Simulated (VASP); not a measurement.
# Ba2ClF3 (P-3m1) in VASP: notebook, part 2 of 3

VASP 6.6.1.

## 3. Single point, PBEsol+D4

This run uses another cell than the first one, of 21.46 Å³/atom, 1.032 times its volume.

Contents of INCAR:

```
PREC = Accurate
ENCUT = 520
EDIFF = 1E-7
ISMEAR = 0
SIGMA = 0.01
LREAL = F
LASPH = T
NELM = 100
ALGO = Normal
ISIF = 2
LWAVE = F
LCHARG = F
GGA = PS
IVDW = 13
NBANDS = 33
```

Contents of KPOINTS:

```
Automatic mesh
0
Gamma
  6 6 4
```

Contents of POSCAR:

```
Ba2ClF3
1.0
    4.4674734529      0.0000000000      0.0000000000
   -2.2337367264      3.8689476687      0.0000000000
    0.0000000000      0.0000000000      7.4504178120
Ba Cl F
2 1 3
Direct
    0.6666666667      0.3333333333      0.2012400000
    0.3333333333      0.6666666667      0.7987600000
    0.0000000000      0.0000000000      0.5000000000
    0.0000000000      0.0000000000      0.0000000000
    0.6666666667      0.3333333333      0.8357300000
    0.3333333333      0.6666666667      0.1642700000
```

Potentials or basis: VASP PAW PBE potentials, release 64 (Ba_sv, Cl, F).

Started as:

```console
cat potpaw_PBE.64/Ba_sv/POTCAR potpaw_PBE.64/Cl/POTCAR potpaw_PBE.64/F/POTCAR > POTCAR
mpirun -np 1 vasp_std > vasp.out
```

OUTCAR:

```text
PREC = Accurate
   ENCUT = 520
   EDIFF = 1E-7
   ISMEAR = 0
   LREAL = F
   LASPH = T
   NELM = 100
   ISIF = 2
   GGA = PS
   IVDW = 13

 ion  position               nearest neighbor table
   1  0.667  0.333  0.201-   6 2.59   6 2.59   6 2.59   5 2.72   4 2.98   4 2.98   4 2.98   3 3.41
                             3 3.41   3 3.41   2 3.96   2 3.96   2 3.96
   2  0.333  0.667  0.799-   5 2.59   5 2.59   5 2.59   6 2.72   4 2.98   4 2.98   4 2.98   3 3.41
                             3 3.41   3 3.41   1 3.96   1 3.96   1 3.96
   3  0.000  0.000  0.500-   1 3.41   2 3.41   1 3.41   2 3.41   1 3.41   2 3.41
   4  0.000  0.000  0.000-   1 2.98   2 2.98   1 2.98   2 2.98   1 2.98   2 2.98
   5  0.667  0.333  0.836-   2 2.59   2 2.59   2 2.59   1 2.72
   6  0.333  0.667  0.164-   1 2.59   1 2.59   1 2.59   2 2.72

  LATTYP: Found a hexagonal cell.
 ALAT       =     4.4674734529
 C/A-ratio  =     1.6677027610

  Lattice vectors:

 A1 = (   4.4674734529,   0.0000000000,   0.0000000000)
 A2 = (  -2.2337367264,   3.8689476687,   0.0000000000)
 A3 = (   0.0000000000,   0.0000000000,   7.4504178120)

Analysis of symmetry for initial positions (statically):
=====================================================================
 Subroutine PRICEL returns:
 Original cell was already a primitive cell.

 Routine SETGRP: Setting up the symmetry group for a
 hexagonal supercell.

 Subroutine GETGRP returns: Found 12 space group operations
 (whereof 12 operations were pure point group operations)
 out of a pool of 24 trial point group operations.

The static configuration has the point symmetry D_3d.

Analysis of symmetry for dynamics (positions and initial velocities):
=====================================================================
 Subroutine PRICEL returns:
 Original cell was already a primitive cell.

 Routine SETGRP: Setting up the symmetry group for a
 hexagonal supercell.

 Subroutine GETGRP returns: Found 12 space group operations
 (whereof 12 operations were pure point group operations)
 out of a pool of 24 trial point group operations.

The dynamic configuration has the point symmetry D_3d.

 Subroutine INISYM returns: Found 12 space group operations
 (whereof 12 operations are pure point group operations),
 and found     1 'primitive' translations

----------------------------------------------------------------------------------------

                                     Primitive cell

  volume of cell :     128.7762

  direct lattice vectors                    reciprocal lattice vectors
     4.467473453  0.000000000  0.000000000     0.223840166  0.129234108  0.000000000
    -2.233736726  3.868947669  0.000000000     0.000000000  0.258468216  0.000000000
     0.000000000  0.000000000  7.450417812     0.000000000  0.000000000  0.134220661

  length of vectors
     4.467473453  4.467475330  7.450417812     0.258468324  0.258468216  0.134220661

  position of ions in fractional coordinates (direct lattice)
     0.666666667  0.333333333  0.201240000
     0.333333333  0.666666667  0.798760000
     0.000000000  0.000000000  0.500000000
     0.000000000  0.000000000  0.000000000
[... 38 lines left out ...]
 Following reciprocal coordinates:
            Coordinates               Weight
  0.000000  0.000000  0.000000      1.000000
  0.166667  0.000000  0.000000      6.000000
  0.333333  0.000000  0.000000      6.000000
  0.500000  0.000000  0.000000      3.000000
  0.166667  0.166667  0.000000      6.000000
  0.333333  0.166667  0.000000     12.000000
[... 16 lines left out ...]
  0.333333  0.166667  0.500000     12.000000
  0.333333  0.333333  0.500000      2.000000
   k-points           NKPTS =     24   k-points in BZ     NKDIM =     24   number of bands    NBANDS=     33
   number of dos      NEDOS =    301   number of ions     NIONS =      6
   total plane-waves  NPLWV =  72576
   dimension x,y,z NGX =    36 NGY =   36 NGZ =   56
   dimension x,y,z NGXF=    72 NGYF=   72 NGZF=  112
   ions per type =               2   1   3
   NGX,Y,Z   is equivalent  to a cutoff of  13.40, 13.40, 12.50 a.u.
   NGXF,Y,Z  is equivalent  to a cutoff of  26.79, 26.79, 24.99 a.u.
 SYSTEM =  unknown system
   PREC   = accura    normal or accurate (medium, high low for compatibility)
   ISTART =      0    job   : 0-new  1-cont  2-samecut
   ICHARG =      2    charge: 1-file 2-atom 10-const
   ISPIN  =      1    spin polarized calculation?
   LNONCOLLINEAR =      F non collinear calculations
   LSORBIT =      F    spin-orbit coupling
   LASPH  =      T    aspherical Exc in radial PAW
   ENCUT  =  520.0 eV  38.22 Ry    6.18 a.u.   8.31  8.31 13.85*2*pi/ulx,y,z
   NELM   =    100;   NELMIN=  2; NELMDL= -5     # of ELM steps
   EDIFF  = 0.1E-06   stopping-criterion for ELM
   LREAL  =      F    real-space projection
   EDIFFG = 0.1E-05   stopping-criterion for IOM
   NSW    =      0    number of steps for IOM
   IBRION =     -1    ionic relax: 0-MD 1-quasi-New 2-CG
   NFREE  =      0    steps in history (QN), initial steepest desc. (CG)
   ISIF   =      2    stress and relaxation
   ISYM   =      2    0-nonsym 1-usesym 2-fastsym
   POTIM  = 0.5000    time-step for ionic-motion
   TEBEG  =    0.0;   TEEND  =   0.0 temperature during run
   PSTRESS=    0.0 pullay stress
   NELECT =      48.0000    total number of electrons
   NUPDOWN=      -1.0000    fix difference up-down
   EMIN   =  10.00;   EMAX   =-10.00  energy-range for DOS
   EFERMI =   0.00;   METHOD = LEGACY
   ISMEAR =     0;   SIGMA  =   0.01  broadening in eV -4-tet -1-fermi 0-gaus
   EFERMI_NEDOS =   21; number of points for ismear=-14 and -15
   IALGO  =     38    algorithm
   IMIX   =      4    mixing-type and parameters
     AMIX     =   0.40;   BMIX     =  1.00
     AMIX_MAG =   1.60;   BMIX_MAG =  1.00
  volume/ion in A,a.u.               =      21.46       144.84
  Fermi-wavevector in a.u.,A,eV,Ry     =   1.178176  2.226429 18.886222  1.388098
  Thomas-Fermi vector in A             =   2.314509
   LORBIT       =      0    0 simple, 1 ext, 2 COOP (PROOUT), +10 PAW based schemes
   GGA     = PS    functional components
   LHFCALC =     F    Hartree Fock is set to
   AEXX    =    0.0000 exact exchange contribution
   IVDW    =    13    specifies the selected vdW correction
   LEPSILON=     F    determine dielectric tensor
   LRPA    =     F    only Hartree local field effects (RPA)
 non-spin polarized calculation
 Gauss-broadening in eV      SIGMA  =   0.01
  energy-cutoff  :      520.00
  volume of cell :      128.78
 maximum number of plane-waves:      3493
 NGX is ok and might be reduce to    36
   NGX = 17   NGY = 17   NGZ = 27

 number of electron      48.0000024 magnetization

 Free energy of the ion-electron system (eV)
  ---------------------------------------------------
  ext. energy  EPLUGINS =         0.00000000
  ---------------------------------------------------
  free energy    TOTEN  =       -33.17939845 eV

  energy without entropy =      -33.17939845  energy(sigma->0) =      -33.17939845

 E-fermi :  -0.7841     XC(G=0):  -9.1734

 val. band max:       -0.8869375354   @ k =   0.0000   0.0000   0.0000
 cond. band min:       4.7432747002   @ k =   0.0000   0.0000   0.0000
 fundamental gap:      5.6302122356
 Fermi energy:        -0.7840557793

 k-point     1 :       0.0000    0.0000    0.0000
  band No.  band energies     occupation
      1     -25.0607      2.00000
      2     -24.8593      2.00000
      3     -20.7869      2.00000
      4     -20.6997      2.00000
      5     -19.6830      2.00000
      6     -13.1406      2.00000
[... 853 lines left out ...]
     32       8.0043      0.00000
     33       8.1789      0.00000

------------------------ aborting loop because EDIFF is reached ----------------------------------------

  DFT-D4 for vdW energy calculation

  Edisp (eV):   -0.50263

  FORCE on cell =-STRESS in cart. coord.  units (eV):
  Direction    XX          YY          ZZ          XY          YZ          ZX
  --------------------------------------------------------------------------------------
  -------------------------------------------------------------------------------------
  Total      -2.05533    -2.05533    -2.07185    -0.00000     0.00000     0.00000
  in kB     -25.57152   -25.57155   -25.77702    -0.00000     0.00000     0.00000
  external pressure =      -25.64 kB  Pullay stress =        0.00 kB

 VOLUME and BASIS-vectors are now :
 -----------------------------------------------------------------------------
  energy-cutoff  :      520.00
  volume of cell :      128.78
      direct lattice vectors                 reciprocal lattice vectors
     4.467473453  0.000000000  0.000000000     0.223840166  0.129234108  0.000000000
    -2.233736726  3.868947669  0.000000000     0.000000000  0.258468216  0.000000000
     0.000000000  0.000000000  7.450417812     0.000000000  0.000000000  0.134220661

 POSITION                                       TOTAL-FORCE (eV/Angst)
 -----------------------------------------------------------------------------------
      2.23374      1.28965      1.49932         0.000000      0.000000     -0.059382
     -0.00000      2.57930      5.95110        -0.000000     -0.000000      0.059382
      0.00000      0.00000      3.72521         0.000000      0.000000      0.000000
      0.00000      0.00000      0.00000         0.000000      0.000000      0.000000
      2.23374      1.28965      6.22654         0.000000     -0.000000      0.032979
     -0.00000      2.57930      1.22388        -0.000000      0.000000     -0.032979
 -----------------------------------------------------------------------------------
    total drift:                                0.000000     -0.000000      0.000000

  FREE ENERGIE OF THE ION-ELECTRON SYSTEM (eV)
  ---------------------------------------------------
  free  energy   TOTEN  =       -33.6820302880 eV

  energy  without entropy=      -33.6820302880  energy(sigma->0) =      -33.68203029
```

OSZICAR:

```text
N       E                     dE             d eps       ncg     rms          rms(c)
DAV:   1     0.332788195952E+03    0.33279E+03   -0.23321E+04  1584   0.132E+03
DAV:   2    -0.151508083087E+02   -0.34794E+03   -0.33396E+03  2302   0.287E+02
DAV:   3    -0.351721268929E+02   -0.20021E+02   -0.19889E+02  1913   0.739E+01
DAV:   4    -0.357857691605E+02   -0.61364E+00   -0.61315E+00  2438   0.104E+01
DAV:   5    -0.357897343130E+02   -0.39652E-02   -0.39636E-02  1942   0.984E-01    0.100E+01
DAV:   6    -0.333327148048E+02    0.24570E+01   -0.92956E+00  1921   0.192E+01    0.543E+00
DAV:   7    -0.332529721287E+02    0.79743E-01   -0.73030E-01  2168   0.449E+00    0.289E+00
DAV:   8    -0.331826051289E+02    0.70367E-01   -0.15031E-01  1858   0.285E+00    0.596E-01
DAV:   9    -0.331774674816E+02    0.51376E-02   -0.41452E-02  2152   0.137E+00    0.227E-01
DAV:  10    -0.331790389312E+02   -0.15714E-02   -0.67247E-03  1921   0.457E-01    0.143E-01
DAV:  11    -0.331793170801E+02   -0.27815E-03   -0.89834E-04  2102   0.173E-01    0.397E-02
DAV:  12    -0.331793884506E+02   -0.71370E-04   -0.18214E-04  1858   0.725E-02    0.135E-02
DAV:  13    -0.331793970898E+02   -0.86392E-05   -0.31118E-05  2126   0.359E-02    0.544E-03
DAV:  14    -0.331793981456E+02   -0.10559E-05   -0.30516E-06  1925   0.116E-02    0.344E-03
DAV:  15    -0.331793985403E+02   -0.39468E-06   -0.14736E-06  1918   0.703E-03    0.191E-03
DAV:  16    -0.331793984329E+02    0.10743E-06   -0.20648E-07  1532   0.359E-03    0.755E-04
DAV:  17    -0.331793984541E+02   -0.21178E-07   -0.62673E-08  1253   0.125E-03
   1 F= -.33682030E+02 E0= -.33682030E+02  d E =-.421198E-50
```

It took 2.2 min on 1 thread of Intel Xeon Platinum 8375C at 2.90GHz (Ice Lake), shared host; peak memory 0.3 GiB.

What came out:

```
Free energy                : -33.6820 eV
Pressure                   : -2.6 GPa
Largest force              : 0.059 eV/Å
Band gap on the k mesh     : 5.63 eV, direct
Dispersion energy per atom : -0.084 eV
```

Forces in eV/Å, atoms in the order of the input:
```
Ba   0.000  0.000 -0.059
Ba   0.000  0.000  0.059
Cl   0.000  0.000  0.000
F    0.000  0.000  0.000
F    0.000  0.000  0.033
F    0.000  0.000 -0.033
```

Caveat: the PAW data sets were made with another functional, which shifts forces and pressure a little; spin-orbit coupling is left out, which moves the levels of the heavy elements. A k mesh can miss the band edges.

## 4. Single point, PBEsol+D4

This run uses another cell than the first one, of 22.12 Å³/atom, 1.063 times its volume.

Contents of INCAR:

```
  PREC = Accurate
  ENCUT = 520
  EDIFF = 1E-7
  ISMEAR = 0
  SIGMA = 0.01
  LREAL = False
  LASPH = True
  NELM = 80
  ALGO = Normal
  ISIF = 2
  LWAVE = False
  LCHARG = False
  GGA = PS
  IVDW = 13
  NBANDS = 33
```

KPOINTS is that of step 3.

POSCAR: that of step 3 with these lines changed.

```diff
@@ -2,5 +2,5 @@
 1.0
-    4.4674734529      0.0000000000      0.0000000000
-   -2.2337367264      3.8689476687      0.0000000000
-    0.0000000000      0.0000000000      7.4504178120
+    4.5126025018      0.0000000000      0.0000000000
+   -2.2563012509      3.9080305934      0.0000000000
+    0.0000000000      0.0000000000      7.5256796515
 Ba Cl F
```

Started as:

```console
cat potpaw_PBE.64/Ba_sv/POTCAR potpaw_PBE.64/Cl/POTCAR potpaw_PBE.64/F/POTCAR > POTCAR
mpirun -np 1 vasp_std > vasp.out
```

It took 2 min on 1 thread of Intel Xeon Platinum 8375C at 2.90GHz (Ice Lake), shared host; peak memory 0.31 GiB.

It converged, with:

| Item | Value |
| --- | --- |
| Free energy | -33.6068 eV |
| Pressure | -3.9 GPa |
| Largest force | 0.172 eV/Å |
| Band gap on the k mesh | 5.52 eV, direct |
| Dispersion energy per atom | -0.081 eV |

Forces in eV/Å, atoms in the order of the input:
```
Ba   0.000  0.000 -0.172
Ba   0.000  0.000  0.172
Cl   0.000  0.000  0.000
F    0.000  0.000  0.000
F    0.000  0.000  0.065
F    0.000  0.000 -0.065
```

Stress tensor (GPa, compression positive):
```
-4.01  0.00  0.00
 0.00 -4.01  0.00
 0.00  0.00 -3.54
```

Levels at points of the mesh, in eV from the valence-band top:
```tsv
k point	band 22	band 23	band 24	band 25	band 26	band 27
(0.00, 0.00, 0.00)	-0.03	-0.03	0.00	5.52	7.03	7.10
(0.50, 0.00, 0.00)	-0.31	-0.27	-0.18	6.46	6.94	7.93
(0.00, 0.00, 0.50)	-0.21	-0.16	-0.16	6.26	7.53	7.86
(0.50, 0.00, 0.50)	-0.40	-0.38	-0.28	6.93	7.42	7.46
```

Caveat: the PAW data sets were made with another functional, which shifts forces and pressure a little; spin-orbit coupling is left out, which moves the levels of the heavy elements.

(Continued in part 3 of 3.)
